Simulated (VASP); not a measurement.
# LiPb (Pm-3m) in VASP: further runs

The runs below take LiPb through single point, with PBEsol.

Everything below comes from runs of VASP 6.6.1. Logs are shortened: lines on timing, memory, paths and dates and some standing lists are left out, and cuts for length are marked.

**1. The crystal as given**

The structure is cubic, space group Pm-3m (No. 221). The conventional cell has a = 3.375 Å, b = 3.375 Å, c = 3.375 Å, α = 90.00°, β = 90.00°, γ = 90.00°. Around Li (site symmetry m-3m) lie 8 Pb at 2.92 Å. Around Pb (site symmetry m-3m) lie 8 Li at 2.92 Å.

**2. Single point, PBEsol**

INCAR reads:

```
  ALGO = Normal
  EDIFF = 1E-6
  ENCUT = 520
  GGA = PS
  ISIF = 2
  ISMEAR = -1
  LASPH = True
  LCHARG = True
  LELF = True
  LREAL = False
  LVHAR = True
  LWAVE = False
  NBANDS = 16
  NELM = 100
  PREC = Accurate
  SIGMA = 0.05
```

KPOINTS reads:

```
k-points
0
Gamma
  7 7 7
```

POSCAR reads:

```
LiPb
1.0
    3.3750761473      0.0000000000      0.0000000000
    0.0000000000      3.3750761473      0.0000000000
    0.0000000000      0.0000000000      3.3750761473
Li Pb
1 1
Direct
    0.5000000000      0.5000000000      0.5000000000
    0.0000000000      0.0000000000      0.0000000000
```

Potentials or basis: VASP PAW PBE potentials, release 64 (Li_sv, Pb_d).

Command:

```sh
> cat potpaw_PBE.64/Li_sv/POTCAR potpaw_PBE.64/Pb_d/POTCAR > POTCAR
> mpirun -np 1 vasp_std > vasp.out
```

OUTCAR:

```text
EDIFF = 1E-6
   ENCUT = 520
   GGA = PS
   ISIF = 2
   ISMEAR = -1
   LASPH = True
   LREAL = False
   NELM = 100
   PREC = Accurate

 ion  position               nearest neighbor table
   1  0.500  0.500  0.500-   2 2.92   2 2.92   2 2.92   2 2.92   2 2.92   2 2.92   2 2.92   2 2.92

   2  0.000  0.000  0.000-   1 2.92   1 2.92   1 2.92   1 2.92   1 2.92   1 2.92   1 2.92   1 2.92

  LATTYP: Found a simple cubic cell.
 ALAT       =     3.3750761473

  Lattice vectors:

 A1 = (   3.3750761473,   0.0000000000,   0.0000000000)
 A2 = (   0.0000000000,   3.3750761473,   0.0000000000)
 A3 = (   0.0000000000,   0.0000000000,   3.3750761473)

Analysis of symmetry for initial positions (statically):
=====================================================================
 Subroutine PRICEL returns:
 Original cell was already a primitive cell.

 Routine SETGRP: Setting up the symmetry group for a
 simple cubic supercell.

 Subroutine GETGRP returns: Found 48 space group operations
 (whereof 48 operations were pure point group operations)
 out of a pool of 48 trial point group operations.

The static configuration has the point symmetry O_h .

Analysis of symmetry for dynamics (positions and initial velocities):
=====================================================================
 Subroutine PRICEL returns:
 Original cell was already a primitive cell.

 Routine SETGRP: Setting up the symmetry group for a
 simple cubic supercell.

 Subroutine GETGRP returns: Found 48 space group operations
 (whereof 48 operations were pure point group operations)
 out of a pool of 48 trial point group operations.

The dynamic configuration has the point symmetry O_h .

 Subroutine INISYM returns: Found 48 space group operations
 (whereof 48 operations are pure point group operations),
 and found     1 'primitive' translations

----------------------------------------------------------------------------------------

                                     Primitive cell

  volume of cell :      38.4460

  direct lattice vectors                    reciprocal lattice vectors
     3.375076147  0.000000000  0.000000000     0.296289611  0.000000000  0.000000000
     0.000000000  3.375076147  0.000000000     0.000000000  0.296289611  0.000000000
     0.000000000  0.000000000  3.375076147     0.000000000  0.000000000  0.296289611

  length of vectors
     3.375076147  3.375076147  3.375076147     0.296289611  0.296289611  0.296289611

  position of ions in fractional coordinates (direct lattice)
     0.500000000  0.500000000  0.500000000
     0.000000000  0.000000000  0.000000000

  ion indices of the primitive-cell ions
   primitive index   ion index
                 1           1
                 2           2

----------------------------------------------------------------------------------------

 KPOINTS: k-points

Automatic generation of k-mesh.
 Grid dimensions read from file:
 generate k-points for:    7    7    7

 Generating k-lattice:

  Cartesian coordinates                     Fractional coordinates (reciprocal lattice)
     0.042327087  0.000000000  0.000000000     0.142857143  0.000000000  0.000000000
     0.000000000  0.042327087  0.000000000     0.000000000  0.142857143  0.000000000
     0.000000000  0.000000000  0.042327087     0.000000000  0.000000000  0.142857143

  Length of vectors
     0.042327087  0.042327087  0.042327087

  Shift w.r.t. Gamma in fractional coordinates (k-lattice)
     0.000000000  0.000000000  0.000000000

 Subroutine IBZKPT returns following result:
 ===========================================

 Found     20 irreducible k-points:

 Following reciprocal coordinates:
            Coordinates               Weight
  0.000000  0.000000  0.000000      1.000000
  0.142857  0.000000  0.000000      6.000000
  0.285714  0.000000  0.000000      6.000000
  0.428571  0.000000  0.000000      6.000000
  0.142857  0.142857  0.000000     12.000000
  0.285714  0.142857  0.000000     24.000000
[... 12 lines left out ...]
  0.428571  0.428571  0.285714     24.000000
  0.428571  0.428571  0.428571      8.000000
   k-points           NKPTS =     20   k-points in BZ     NKDIM =     20   number of bands    NBANDS=     16
   number of dos      NEDOS =    301   number of ions     NIONS =      2
   total plane-waves  NPLWV =  21952
   dimension x,y,z NGX =    28 NGY =   28 NGZ =   28
   dimension x,y,z NGXF=    56 NGYF=   56 NGZF=   56
   ions per type =               1   1
   NGX,Y,Z   is equivalent  to a cutoff of  13.79, 13.79, 13.79 a.u.
   NGXF,Y,Z  is equivalent  to a cutoff of  27.58, 27.58, 27.58 a.u.
 SYSTEM =  unknown system
   PREC   = accura    normal or accurate (medium, high low for compatibility)
   ISTART =      0    job   : 0-new  1-cont  2-samecut
   ICHARG =      2    charge: 1-file 2-atom 10-const
   ISPIN  =      1    spin polarized calculation?
   LNONCOLLINEAR =      F non collinear calculations
   LSORBIT =      F    spin-orbit coupling
   LASPH  =      T    aspherical Exc in radial PAW
   ENCUT  =  520.0 eV  38.22 Ry    6.18 a.u.   6.28  6.28  6.28*2*pi/ulx,y,z
   NELM   =    100;   NELMIN=  2; NELMDL= -5     # of ELM steps
   EDIFF  = 0.1E-05   stopping-criterion for ELM
   LREAL  =      F    real-space projection
   EDIFFG = 0.1E-04   stopping-criterion for IOM
   NSW    =      0    number of steps for IOM
   IBRION =     -1    ionic relax: 0-MD 1-quasi-New 2-CG
   NFREE  =      0    steps in history (QN), initial steepest desc. (CG)
   ISIF   =      2    stress and relaxation
   ISYM   =      2    0-nonsym 1-usesym 2-fastsym
   POTIM  = 0.5000    time-step for ionic-motion
   TEBEG  =    0.0;   TEEND  =   0.0 temperature during run
   PSTRESS=    0.0 pullay stress
   NELECT =      17.0000    total number of electrons
   NUPDOWN=      -1.0000    fix difference up-down
   EMIN   =  10.00;   EMAX   =-10.00  energy-range for DOS
   EFERMI =   0.00;   METHOD = LEGACY
   ISMEAR =    -1;   SIGMA  =   0.05  broadening in eV -4-tet -1-fermi 0-gaus
   EFERMI_NEDOS =   21; number of points for ismear=-14 and -15
   IALGO  =     38    algorithm
   IMIX   =      4    mixing-type and parameters
     AMIX     =   0.40;   BMIX     =  1.00
     AMIX_MAG =   1.60;   BMIX_MAG =  1.00
  volume/ion in A,a.u.               =      19.22       129.72
  Fermi-wavevector in a.u.,A,eV,Ry     =   1.247214  2.356892 21.164436  1.555542
  Thomas-Fermi vector in A             =   2.381356
   LORBIT       =      0    0 simple, 1 ext, 2 COOP (PROOUT), +10 PAW based schemes
   GGA     = PS    functional components
   LHFCALC =     F    Hartree Fock is set to
   AEXX    =    0.0000 exact exchange contribution
   IVDW    =     0    specifies the selected vdW correction
   LEPSILON=     F    determine dielectric tensor
   LRPA    =     F    only Hartree local field effects (RPA)
 non-spin polarized calculation
  energy-cutoff  :      520.00
  volume of cell :       38.45
 maximum number of plane-waves:      1048
 NGX is ok and might be reduce to    28
   NGX = 13   NGY = 13   NGZ = 13

 number of electron      16.9999994 magnetization

 Free energy of the ion-electron system (eV)
  ---------------------------------------------------
  ext. energy  EPLUGINS =         0.00000000
  ---------------------------------------------------
  free energy    TOTEN  =        -6.51339631 eV

  energy without entropy =       -6.51194215  energy(sigma->0) =       -6.51266923

 E-fermi :   6.6109     XC(G=0): -10.1867

 val. band max:        6.5314367866   @ k =   0.2857   0.2857   0.2857
 cond. band min:       6.9523273877   @ k =   0.4286   0.2857   0.2857
 fundamental gap:      0.4208906010
 Fermi energy:         6.6108733228

 k-point     1 :       0.0000    0.0000    0.0000
  band No.  band energies     occupation
      1     -39.1803      2.00000
      2     -10.2249      2.00000
      3     -10.2249      2.00000
      4      -9.8396      2.00000
      5      -9.8396      2.00000
      6      -9.8396      2.00000
[... 8 lines left out ...]
     15      21.0400      0.00000
     16      21.0400      0.00000

 k-point     2 :       0.1429    0.0000    0.0000
  band No.  band energies     occupation
      1     -39.1799      2.00000
      2     -10.2202      2.00000
      3     -10.1641      2.00000
      4      -9.8629      2.00000
      5      -9.8629      2.00000
      6      -9.8376      2.00000
[... 8 lines left out ...]
     15      19.6584      0.00000
     16      20.1962      0.00000

 k-point     3 :       0.2857    0.0000    0.0000
  band No.  band energies     occupation
      1     -39.1789      2.00000
      2     -10.2098      2.00000
      3     -10.0301      2.00000
      4      -9.9146      2.00000
      5      -9.9146      2.00000
      6      -9.8330      2.00000
[... 8 lines left out ...]
     15      18.0096      0.00000
     16      18.8513      0.00000

 k-point     4 :       0.4286    0.0000    0.0000
  band No.  band energies     occupation
      1     -39.1780      2.00000
      2     -10.2014      2.00000
      3      -9.9556      2.00000
      4      -9.9556      2.00000
      5      -9.9255      2.00000
      6      -9.8293      2.00000
[... 8 lines left out ...]
     15      17.2965      0.00000
     16      17.3531      0.00000
[... 248 lines left out ...]
 k-point    18 :       0.4286    0.2857    0.2857
  band No.  band energies     occupation
      1     -39.1751      2.00000
      2     -10.0454      2.00000
      3     -10.0453      2.00000
      4      -9.9916      2.00000
      5      -9.8817      2.00000
      6      -9.7618      2.00000
[... 8 lines left out ...]
     15      22.8176      0.00000
     16      23.8084      0.00000

 k-point    19 :       0.4286    0.4286    0.2857
  band No.  band energies     occupation
      1     -39.1743      2.00000
      2     -10.0995      2.00000
      3     -10.0407      2.00000
      4     -10.0404      2.00000
      5      -9.8201      2.00000
      6      -9.6885      2.00000
[... 8 lines left out ...]
     15      24.4882      0.00000
     16      25.4343      0.00000

 k-point    20 :       0.4286    0.4286    0.4286
  band No.  band energies     occupation
      1     -39.1735      2.00000
      2     -10.0953      2.00000
      3     -10.0953      2.00000
      4     -10.0953      2.00000
      5      -9.6855      2.00000
      6      -9.6855      2.00000
[... 8 lines left out ...]
     15      27.4505      0.00000
     16      27.4505      0.00000

------------------------ aborting loop because EDIFF is reached ----------------------------------------

  FORCE on cell =-STRESS in cart. coord.  units (eV):
  Direction    XX          YY          ZZ          XY          YZ          ZX
  --------------------------------------------------------------------------------------
  -------------------------------------------------------------------------------------
  Total        1.3534583      1.3534583      1.3534583     -0.0000000     -0.0000000      0.0000000
  in kB       56.4033281     56.4033281     56.4033281     -0.0000000     -0.0000000      0.0000000
  external PRESSURE =      56.4033281 kB  Pullay stress =       0.0000000 kB

 VOLUME and BASIS-vectors are now :
 -----------------------------------------------------------------------------
  energy-cutoff  :      520.00
  volume of cell :       38.45
      direct lattice vectors                 reciprocal lattice vectors
     3.375076147  0.000000000  0.000000000     0.296289611  0.000000000  0.000000000
     0.000000000  3.375076147  0.000000000     0.000000000  0.296289611  0.000000000
     0.000000000  0.000000000  3.375076147     0.000000000  0.000000000  0.296289611

 POSITION                                       TOTAL-FORCE (eV/Angst)
 -----------------------------------------------------------------------------------
      1.68754      1.68754      1.68754         0.000000      0.000000      0.000000
      0.00000      0.00000      0.00000         0.000000      0.000000      0.000000
 -----------------------------------------------------------------------------------
    total drift:                               -0.000000      0.000000      0.000000

  FREE ENERGIE OF THE ION-ELECTRON SYSTEM (eV)
  ---------------------------------------------------
  free  energy   TOTEN  =        -6.5133963119 eV

  energy  without entropy=       -6.5119421547  energy(sigma->0) =       -6.51266923
```

Wall time 10 s (1 thread of Intel Xeon Platinum 8488C (Sapphire Rapids), shared host); peak memory 0.15 GiB.

What came out:

* Free energy: -6.5134 eV
* Band gap on the k mesh: none (metal or under the smearing width)

Levels at points of the mesh, in eV from the Fermi level:
```
           k point  band 5  band 6  band 7  band 8  band 9  band 10  band 11  band 12
(0.00, 0.00, 0.00)  -16.45  -16.45  -11.12    2.60    2.60     2.60     7.01     7.05
```

Caveat: the cutoff is under 1.25 times the usual one of these potentials, so pressure, stress and relaxed cells hold a basis-set (Pulay) error; the PAW data sets were made with another functional, which shifts forces and pressure a little.

**3. Single point, PBEsol**

This run uses another cell than the first one, of 23.59 Å³/atom, 1.227 times its volume.

INCAR reads:

```
SYSTEM = LiPb
PREC     = Accurate       ! precision mode
ENCUT    = 520            ! plane-wave cutoff, eV
EDIFF    = 1E-6           ! SCF threshold, eV
ISMEAR   = -1             ! smearing method
SIGMA    = 0.05           ! smearing width, eV
LREAL    = .FALSE.        ! projectors in reciprocal space
LASPH    = .TRUE.         ! aspherical terms in the spheres
NELM     = 100            ! most SCF steps
ALGO     = Normal         ! electronic algorithm
ISIF     = 2              ! what is computed and relaxed
LWAVE    = .FALSE.        ! write WAVECAR
LCHARG   = .FALSE.        ! write CHGCAR
GGA      = PS             ! functional
NBANDS   = 16             ! bands
```

KPOINTS reads:

```
regular mesh
0
G
  7 7 7
  0 0 0
```

POSCAR reads:

```
LiPb
1.0
    3.6135211705      0.0000000000      0.0000000000
    0.0000000000      3.6135211705      0.0000000000
    0.0000000000      0.0000000000      3.6135211705
Li Pb
1 1
Direct
    0.5000000000      0.5000000000      0.5000000000
    0.0000000000      0.0000000000      0.0000000000
```

Potentials or basis: VASP PAW PBE potentials, release 64 (Li_sv, Pb_d).

Command:

```sh
> cat potpaw_PBE.64/Li_sv/POTCAR potpaw_PBE.64/Pb_d/POTCAR > POTCAR
> mpirun -np 1 vasp_std > vasp.out
```

Run time: 11 s. Hardware: 1 thread of Intel Xeon Platinum 8488C (Sapphire Rapids), shared host; peak memory 0.15 GiB.

It converged, with:

```yaml
Free_energy: -6.5575 eV
Band_gap_on_the_k_mesh: none (metal or under the smearing width)
```

Levels at points of the mesh, in eV from the Fermi level:
```tsv
k point	band 4	band 5	band 6	band 7	band 8	band 9	band 10	band 11	band 12	band 13
(0.00, 0.00, 0.00)	-16.31	-16.31	-16.31	-9.96	2.44	2.44	2.44	5.15	6.52	6.52
```

Caveat: the cutoff is under 1.25 times the usual one of these potentials, so pressure, stress and relaxed cells hold a basis-set (Pulay) error; the PAW data sets were made with another functional, which shifts forces and pressure a little. Spin-orbit coupling is left out, which matters for the levels of Pb.
